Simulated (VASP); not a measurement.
# Shielding tensors and field gradients of PNF2, part 4 of 5

Wanted: the shieldings and field gradients at the nuclei of PNF2. The cell has space group Cmc2_1. The start is a cell from a database of measured crystal structures.

VASP 6.6.1, plane waves and PAW; the level of theory is named at each step.

So far. Step 2 (Ground state): The cell has a gap of 5.99 eV on this mesh and a pressure of +23.5 GPa, which holds the misfit of the given cell and coordinates with this functional, and any error of cutoff, mesh and data sets. Forces of up to 5.0 eV/Å remain in these settings, which points to faulty coordinates in the entry.

## 4. Another functional, PAW release PBE 64

This step: chemical shifts by linear response (GIPAW), PBEsol; plane waves and PAW (P, F, N) (VASP 6.6.1).

The functional is changed, to see how much the shieldings depend on it.

INCAR reads:

```
SYSTEM = PNF2
PREC = Accurate
ENCUT = 560
EDIFF = 1E-09
NELM = 100
ISMEAR = 0
SIGMA = 0.01
LREAL = .FALSE.
ALGO = Normal
GGA = PS
NBANDS = 32
LWAVE = .FALSE.
LCHARG = .FALSE.
KPAR = 4
LCHIMAG = .TRUE.
LEFG = .TRUE.
DQ = 0.001
ICHIBARE = 1
LNMR_SYM_RED = .TRUE.
```

POSCAR reads:

```
PNF2
1.0
    4.3450000000     -2.6900000000      0.0000000000
    4.3450000000      2.6900000000      0.0000000000
    0.0000000000      0.0000000000      4.8600000000
P F N
2 4 2
Direct
    0.8710000000      0.1290000000      0.5000000000
    0.1290000000      0.8710000000      0.0000000000
    0.8260000000      0.4240000000      0.4320000000
    0.1740000000      0.5760000000      0.9320000000
    0.5760000000      0.1740000000      0.4320000000
    0.4240000000      0.8260000000      0.9320000000
    0.0850000000      0.9150000000      0.2970000000
    0.9150000000      0.0850000000      0.7970000000
```

KPOINTS reads:

```
Automatic mesh
0
Gamma
6 6 4
0 0 0
```

PAW data sets: P, F and N (PBE family, release 64).

The run is started by

```bash
$ mpirun -np 4 vasp_std
```

What it wrote:

```text
[banner, memory and clock lines left out]
running    4 mpi-ranks, on    1 nodes
 distrk:  each k-point on    1 cores,    4 groups
 distr:  one band on    1 cores,    1 groups

 POSCAR found type information on POSCAR P F N
 POSCAR found :  3 types and       8 ions
 [... a notice as in an earlier step ...]

 LDA part: xc-table for (Slater+PW92), standard interpolation
 POSCAR, INCAR and KPOINTS ok, starting setup
 FFT: planning ... GRIDC
 FFT: planning ... GRID_SOFT
 FFT: planning ... GRID
 WAVECAR not read
 entering main loop
       N       E                     dE             d eps       ncg     rms          rms(c)
DAV:   1     0.349179428361E+03    0.34918E+03   -0.27277E+04  2496   0.148E+03
DAV:   2    -0.357728423073E+02   -0.38495E+03   -0.37580E+03  3312   0.352E+02
DAV:   3    -0.562326797456E+02   -0.20460E+02   -0.20388E+02  3112   0.865E+01
DAV:   4    -0.564648756411E+02   -0.23220E+00   -0.23204E+00  3056   0.103E+01
DAV:   5    -0.564685679112E+02   -0.36923E-02   -0.36916E-02  3112   0.124E+00    0.355E+01
DAV:   6    -0.494923755429E+02    0.69762E+01   -0.18971E+01  2912   0.263E+01    0.189E+01
DAV:   7    -0.493744455910E+02    0.11793E+00   -0.28501E+00  3136   0.935E+00    0.519E+00
DAV:   8    -0.493255296760E+02    0.48916E-01   -0.26154E-01  2864   0.307E+00    0.237E+00
DAV:   9    -0.493218827009E+02    0.36470E-02   -0.29022E-02  3088   0.123E+00    0.257E-01
DAV:  10    -0.493226951108E+02   -0.81241E-03   -0.48944E-03  3056   0.411E-01    0.151E-01
DAV:  11    -0.493229666075E+02   -0.27150E-03   -0.84290E-04  3112   0.219E-01    0.688E-02
DAV:  12    -0.493230634446E+02   -0.96837E-04   -0.18422E-04  3088   0.903E-02    0.207E-02
DAV:  13    -0.493230613493E+02    0.20952E-05   -0.50175E-05  3024   0.495E-02    0.941E-03
DAV:  14    -0.493230632851E+02   -0.19358E-05   -0.70676E-06  3048   0.173E-02    0.385E-03
DAV:  15    -0.493230635275E+02   -0.24236E-06   -0.65690E-07  3120   0.557E-03    0.144E-03
DAV:  16    -0.493230636113E+02   -0.83790E-07   -0.19489E-07  2976   0.280E-03    0.685E-04
DAV:  17    -0.493230636061E+02    0.51514E-08   -0.92035E-09  3112   0.713E-04    0.410E-04
DAV:  18    -0.493230636072E+02   -0.10386E-08   -0.87486E-09  3024   0.559E-04    0.111E-04
DAV:  19    -0.493230636054E+02    0.17126E-08   -0.11835E-09  2352   0.253E-04    0.610E-05
DAV:  20    -0.493230636055E+02   -0.72760E-11   -0.30919E-10  1928   0.998E-05
ion   1
     0.0000000     0.0000000    -0.1995235     4.0548668     0.0000000    -2.0877746
     0.0000365     0.0000000    -0.1995235     4.0548668     0.0000000    -2.0877746
     0.0000503     0.0000000    -0.1995235     4.0548668     0.0000000    -2.0877746
     0.0000692     0.0000000    -0.1995235     4.0548668     0.0000000    -2.0877746
     0.0000953     0.0000000    -0.1995235     4.0548668     0.0000000    -2.0877746

     0.0000000     0.0000000    12.0141591    65.3190987     0.0000000   -23.8221451
     0.0000365     0.0000000    12.0141295    65.3189509     0.0000000   -23.8220931
     0.0000503     0.0000000    12.0141113    65.3188602     0.0000000   -23.8220613
     0.0000692     0.0000000    12.0140811    65.3187093     0.0000000   -23.8220081
     0.0000953     0.0000000    12.0140311    65.3184598     0.0000000   -23.8219204

ion   2
     0.0000000     0.0000000     0.1995235     4.0548668     0.0000000    -2.0877746
     0.0000365     0.0000000     0.1995235     4.0548668     0.0000000    -2.0877746
     0.0000503     0.0000000     0.1995235     4.0548668     0.0000000    -2.0877746
     0.0000692     0.0000000     0.1995235     4.0548668     0.0000000    -2.0877746
     0.0000953     0.0000000     0.1995235     4.0548668     0.0000000    -2.0877746

     0.0000000     0.0000000   -12.0141591    65.3190987     0.0000000   -23.8221451
     0.0000365     0.0000000   -12.0141295    65.3189509     0.0000000   -23.8220931
     0.0000503     0.0000000   -12.0141113    65.3188602     0.0000000   -23.8220613
     0.0000692     0.0000000   -12.0140811    65.3187093     0.0000000   -23.8220081
     0.0000953     0.0000000   -12.0140311    65.3184598     0.0000000   -23.8219204

ion   3
     0.0000000   -15.4676130     5.3519143     8.3145541     5.3674022    -0.3757457
     0.0000310   -15.4676129     5.3519142     8.3145540     5.3674022    -0.3757457
     0.0000427   -15.4676127     5.3519141     8.3145539     5.3674021    -0.3757457
     0.0000588   -15.4676124     5.3519140     8.3145538     5.3674020    -0.3757457
     0.0000810   -15.4676119     5.3519139     8.3145535     5.3674018    -0.3757457

     0.0000000   -75.5711649    25.4528883    40.4631815    26.5075125    -4.3607415
     0.0000310   -75.5711339    25.4528779    40.4631649    26.5075015    -4.3607394
     0.0000427   -75.5711135    25.4528711    40.4631539    26.5074943    -4.3607381
     0.0000588   -75.5710787    25.4528595    40.4631354    26.5074821    -4.3607358
     0.0000810   -75.5710206    25.4528400    40.4631043    26.5074617    -4.3607319

ion   4
     0.0000000   -15.4676130    -5.3519143     8.3145541    -5.3674022    -0.3757457
     0.0000310   -15.4676129    -5.3519142     8.3145540    -5.3674022    -0.3757457
     0.0000427   -15.4676127    -5.3519141     8.3145539    -5.3674021    -0.3757457
     0.0000588   -15.4676124    -5.3519140     8.3145538    -5.3674020    -0.3757457
     0.0000810   -15.4676119    -5.3519139     8.3145535    -5.3674018    -0.3757457

     0.0000000   -75.5711649   -25.4528883    40.4631815   -26.5075125    -4.3607415
     0.0000310   -75.5711339   -25.4528779    40.4631649   -26.5075015    -4.3607394
     0.0000427   -75.5711135   -25.4528711    40.4631539   -26.5074943    -4.3607381
     0.0000588   -75.5710787   -25.4528595    40.4631354   -26.5074821    -4.3607358
     0.0000810   -75.5710206   -25.4528400    40.4631043   -26.5074617    -4.3607319

ion   5
     0.0000000    15.4676130     5.3519143     8.3145541    -5.3674022    -0.3757457
     0.0000310    15.4676129     5.3519142     8.3145540    -5.3674022    -0.3757457
     0.0000427    15.4676127     5.3519141     8.3145539    -5.3674021    -0.3757457
     0.0000588    15.4676124     5.3519140     8.3145538    -5.3674020    -0.3757457
     0.0000810    15.4676119     5.3519139     8.3145535    -5.3674018    -0.3757457

     0.0000000    75.5711649    25.4528883    40.4631815   -26.5075125    -4.3607415
     0.0000310    75.5711339    25.4528779    40.4631649   -26.5075015    -4.3607394
     0.0000427    75.5711135    25.4528711    40.4631539   -26.5074943    -4.3607381
     0.0000588    75.5710787    25.4528595    40.4631354   -26.5074821    -4.3607358
     0.0000810    75.5710206    25.4528400    40.4631043   -26.5074617    -4.3607319

ion   6
[...]
RMM:   4    -0.158378691619E+03   -0.82951E-02   -0.17515E-02  4640   0.432E-01
RMM:   5    -0.158379467883E+03   -0.77626E-03   -0.11258E-03  4655   0.103E-01
RMM:   6    -0.158379522138E+03   -0.54255E-04   -0.12446E-04  4596   0.275E-02
RMM:   7    -0.158379528049E+03   -0.59113E-05   -0.90529E-06  4365   0.735E-03
RMM:   8    -0.158379528506E+03   -0.45625E-06   -0.10342E-06  4112   0.209E-03
RMM:   9    -0.158379528558E+03   -0.52693E-07   -0.80999E-08  3346   0.612E-04
RMM:  10    -0.158379528563E+03   -0.47579E-08   -0.11656E-08  2695   0.206E-04
RMM:  11    -0.158379528564E+03   -0.53325E-09   -0.78935E-10  2245   0.897E-05
BDIR= 3  IDIR= 1  IQ=  0
DAV:   1    -0.922316108504E+03   -0.92232E+03   -0.31814E-11  1864   0.393E-05
DAV:   2    -0.922316108504E+03    0.10061E-09   -0.92517E-12  1840   0.113E-05
       N       E                     dE             d eps       ncg     rms
RMM:   1    -0.154630362169E+03   -0.15463E+03   -0.19315E+02  3983   0.675E+01
RMM:   2    -0.158156806714E+03   -0.35264E+01   -0.67034E+00  4558   0.114E+01
RMM:   3    -0.158370185136E+03   -0.21338E+00   -0.22782E-01  4620   0.192E+00
RMM:   4    -0.158378469195E+03   -0.82841E-02   -0.17499E-02  4635   0.432E-01
RMM:   5    -0.158379244690E+03   -0.77549E-03   -0.11243E-03  4642   0.103E-01
RMM:   6    -0.158379298867E+03   -0.54177E-04   -0.12432E-04  4569   0.275E-02
RMM:   7    -0.158379304771E+03   -0.59042E-05   -0.90403E-06  4335   0.734E-03
RMM:   8    -0.158379305227E+03   -0.45513E-06   -0.10312E-06  4074   0.209E-03
RMM:   9    -0.158379305279E+03   -0.52587E-07   -0.80842E-08  3313   0.611E-04
RMM:  10    -0.158379305284E+03   -0.47469E-08   -0.11628E-08  2658   0.206E-04
RMM:  11    -0.158379305284E+03   -0.53228E-09   -0.78804E-10  2204   0.896E-05
BDIR= 3  IDIR= 1  IQ=  1
DAV:   1    -0.922317701015E+03   -0.92232E+03   -0.48864E-02  2800   0.116E+00
DAV:   2    -0.922317922518E+03   -0.22150E-03   -0.22150E-03  3032   0.280E-01
DAV:   3    -0.922317924830E+03   -0.23115E-05   -0.23114E-05  3032   0.270E-02
DAV:   4    -0.922317924878E+03   -0.48824E-07   -0.48732E-07  3000   0.393E-03
DAV:   5    -0.922317924880E+03   -0.13807E-08   -0.14610E-08  2872   0.588E-04
DAV:   6    -0.922317924880E+03   -0.45816E-10   -0.43782E-10  2168   0.114E-04
       N       E                     dE             d eps       ncg     rms
RMM:   1    -0.154630154535E+03   -0.15463E+03   -0.19314E+02  3983   0.675E+01
RMM:   2    -0.158155793824E+03   -0.35256E+01   -0.67009E+00  4558   0.114E+01
RMM:   3    -0.158369064943E+03   -0.21327E+00   -0.22760E-01  4621   0.192E+00
RMM:   4    -0.158377337999E+03   -0.82731E-02   -0.17484E-02  4640   0.432E-01
RMM:   5    -0.158378112740E+03   -0.77474E-03   -0.11228E-03  4655   0.103E-01
RMM:   6    -0.158378166888E+03   -0.54148E-04   -0.12463E-04  4597   0.275E-02
RMM:   7    -0.158378172743E+03   -0.58551E-05   -0.88763E-06  4363   0.731E-03
RMM:   8    -0.158378173193E+03   -0.45050E-06   -0.10181E-06  4113   0.209E-03
RMM:   9    -0.158378173247E+03   -0.53345E-07   -0.82938E-08  3336   0.615E-04
RMM:  10    -0.158378173252E+03   -0.49304E-08   -0.12210E-08  2693   0.208E-04
RMM:  11    -0.158378173252E+03   -0.54041E-09   -0.78852E-10  2249   0.900E-05
BDIR= 3  IDIR= 2  IQ= -1
DAV:   1    -0.922315131381E+03   -0.92232E+03   -0.44853E-02  2944   0.116E+00
DAV:   2    -0.922315370813E+03   -0.23943E-03   -0.23943E-03  3048   0.294E-01
DAV:   3    -0.922315373450E+03   -0.26375E-05   -0.26376E-05  3088   0.287E-02
DAV:   4    -0.922315373511E+03   -0.60730E-07   -0.60700E-07  3056   0.423E-03
DAV:   5    -0.922315373513E+03   -0.21223E-08   -0.21140E-08  3064   0.662E-04
DAV:   6    -0.922315373513E+03   -0.87198E-10   -0.64055E-10  2296   0.116E-04
       N       E                     dE             d eps       ncg     rms
RMM:   1    -0.155388174804E+03   -0.15539E+03   -0.17666E+02  4016   0.663E+01
RMM:   2    -0.158086111284E+03   -0.26979E+01   -0.58051E+00  4527   0.105E+01
RMM:   3    -0.158265559083E+03   -0.17945E+00   -0.20570E-01  4635   0.197E+00
RMM:   4    -0.158272742477E+03   -0.71834E-02   -0.14675E-02  4660   0.407E-01
RMM:   5    -0.158273400401E+03   -0.65792E-03   -0.10049E-03  4656   0.972E-02
RMM:   6    -0.158273449738E+03   -0.49337E-04   -0.10895E-04  4680   0.258E-02
RMM:   7    -0.158273455053E+03   -0.53155E-05   -0.82057E-06  4354   0.693E-03
RMM:   8    -0.158273455498E+03   -0.44472E-06   -0.10336E-06  4018   0.204E-03
RMM:   9    -0.158273455549E+03   -0.50688E-07   -0.78983E-08  3279   0.580E-04
RMM:  10    -0.158273455553E+03   -0.41962E-08   -0.98619E-09  2639   0.197E-04
RMM:  11    -0.158273455553E+03   -0.49397E-09   -0.73102E-10  2232   0.870E-05
BDIR= 3  IDIR= 2  IQ=  0
DAV:   1    -0.922316108504E+03   -0.92232E+03   -0.31527E-11  1864   0.393E-05
DAV:   2    -0.922316108504E+03   -0.85720E-10   -0.26439E-12  1840   0.113E-05
       N       E                     dE             d eps       ncg     rms
RMM:   1    -0.155386320207E+03   -0.15539E+03   -0.17666E+02  4017   0.663E+01
RMM:   2    -0.158083368679E+03   -0.26970E+01   -0.58031E+00  4528   0.105E+01
RMM:   3    -0.158262783301E+03   -0.17941E+00   -0.20567E-01  4632   0.197E+00
RMM:   4    -0.158269968597E+03   -0.71853E-02   -0.14684E-02  4652   0.407E-01
RMM:   5    -0.158270626934E+03   -0.65834E-03   -0.10053E-03  4648   0.972E-02
RMM:   6    -0.158270676311E+03   -0.49378E-04   -0.10908E-04  4658   0.258E-02
RMM:   7    -0.158270681632E+03   -0.53208E-05   -0.82097E-06  4338   0.693E-03
RMM:   8    -0.158270682077E+03   -0.44498E-06   -0.10347E-06  3987   0.204E-03
RMM:   9    -0.158270682128E+03   -0.50694E-07   -0.78827E-08  3243   0.580E-04
RMM:  10    -0.158270682132E+03   -0.41994E-08   -0.98828E-09  2609   0.197E-04
RMM:  11    -0.158270682133E+03   -0.49423E-09   -0.72949E-10  2201   0.871E-05
BDIR= 3  IDIR= 2  IQ=  1
DAV:   1    -0.922316602061E+03   -0.92232E+03   -0.44853E-02  2928   0.116E+00
DAV:   2    -0.922316841544E+03   -0.23948E-03   -0.23948E-03  3064   0.294E-01
DAV:   3    -0.922316844181E+03   -0.26377E-05   -0.26377E-05  3056   0.287E-02
DAV:   4    -0.922316844243E+03   -0.61954E-07   -0.61867E-07  3064   0.427E-03
DAV:   5    -0.922316844246E+03   -0.21558E-08   -0.21679E-08  3048   0.670E-04
DAV:   6    -0.922316844246E+03   -0.15609E-09   -0.63842E-10  2304   0.116E-04
       N       E                     dE             d eps       ncg     rms
RMM:   1    -0.155383578523E+03   -0.15538E+03   -0.17665E+02  4017   0.663E+01
RMM:   2    -0.158079748251E+03   -0.26962E+01   -0.58012E+00  4528   0.105E+01
RMM:   3    -0.158259132757E+03   -0.17938E+00   -0.20565E-01  4635   0.197E+00
RMM:   4    -0.158266320418E+03   -0.71877E-02   -0.14693E-02  4660   0.407E-01
RMM:   5    -0.158266979243E+03   -0.65883E-03   -0.10059E-03  4658   0.972E-02
RMM:   6    -0.158267028671E+03   -0.49428E-04   -0.10923E-04  4680   0.258E-02
RMM:   7    -0.158267033999E+03   -0.53275E-05   -0.82159E-06  4356   0.693E-03
RMM:   8    -0.158267034444E+03   -0.44545E-06   -0.10367E-06  4017   0.204E-03
RMM:   9    -0.158267034495E+03   -0.50581E-07   -0.77462E-08  3269   0.580E-04
RMM:  10    -0.158267034499E+03   -0.43014E-08   -0.10148E-08  2638   0.199E-04
RMM:  11    -0.158267034500E+03   -0.51546E-09   -0.79352E-10  2235   0.881E-05
       N       E                     dE             d eps       ncg     rms
RLQ:   1    -0.213691252193E+01   -0.21369E+01   -0.29637E+00  3711   0.914E+00
RLQ:   2    -0.223251821703E+01   -0.95606E-01   -0.11843E-01  4549   0.123E+00
RLQ:   3    -0.223641673122E+01   -0.38985E-02   -0.56136E-03  4595   0.225E-01
RLQ:   4    -0.223666280279E+01   -0.24607E-03   -0.46165E-04  4647   0.517E-02
RLQ:   5    -0.223668279278E+01   -0.19990E-04   -0.37881E-05  4655   0.133E-02
RLQ:   6    -0.223668491959E+01   -0.21268E-05   -0.40498E-06  4191   0.359E-03
RLQ:   7    -0.223668512087E+01   -0.20128E-06   -0.44567E-07  3710   0.106E-03
RLQ:   8    -0.223668514421E+01   -0.23341E-07   -0.40313E-08  2858   0.311E-04
RLQ:   9    -0.223668514620E+01   -0.19824E-08   -0.41824E-09  2326   0.122E-04
RLQ:  10    -0.223668514646E+01   -0.26764E-09   -0.43685E-10  1952   0.701E-05
```

Wall time 11 min (4 MPI ranks of Intel Xeon 6975P-C (Granite Rapids), shared host); peak memory 3.2 GiB.

(Part 4 of 5 ends here.)

[Lines on the potential files, build, host, timing and source positions are cut from VASP's logs without a mark.]

[Logs are printed without paths, hosts, clocks, repeated set-up lines and the standing remarks that a program may print on its own settings, such as how far it seeks lower states.]

[Hosts, paths, dates, database ids (printed as entryN), source tags and the programs' standing remarks are cut or masked in the printed files.]
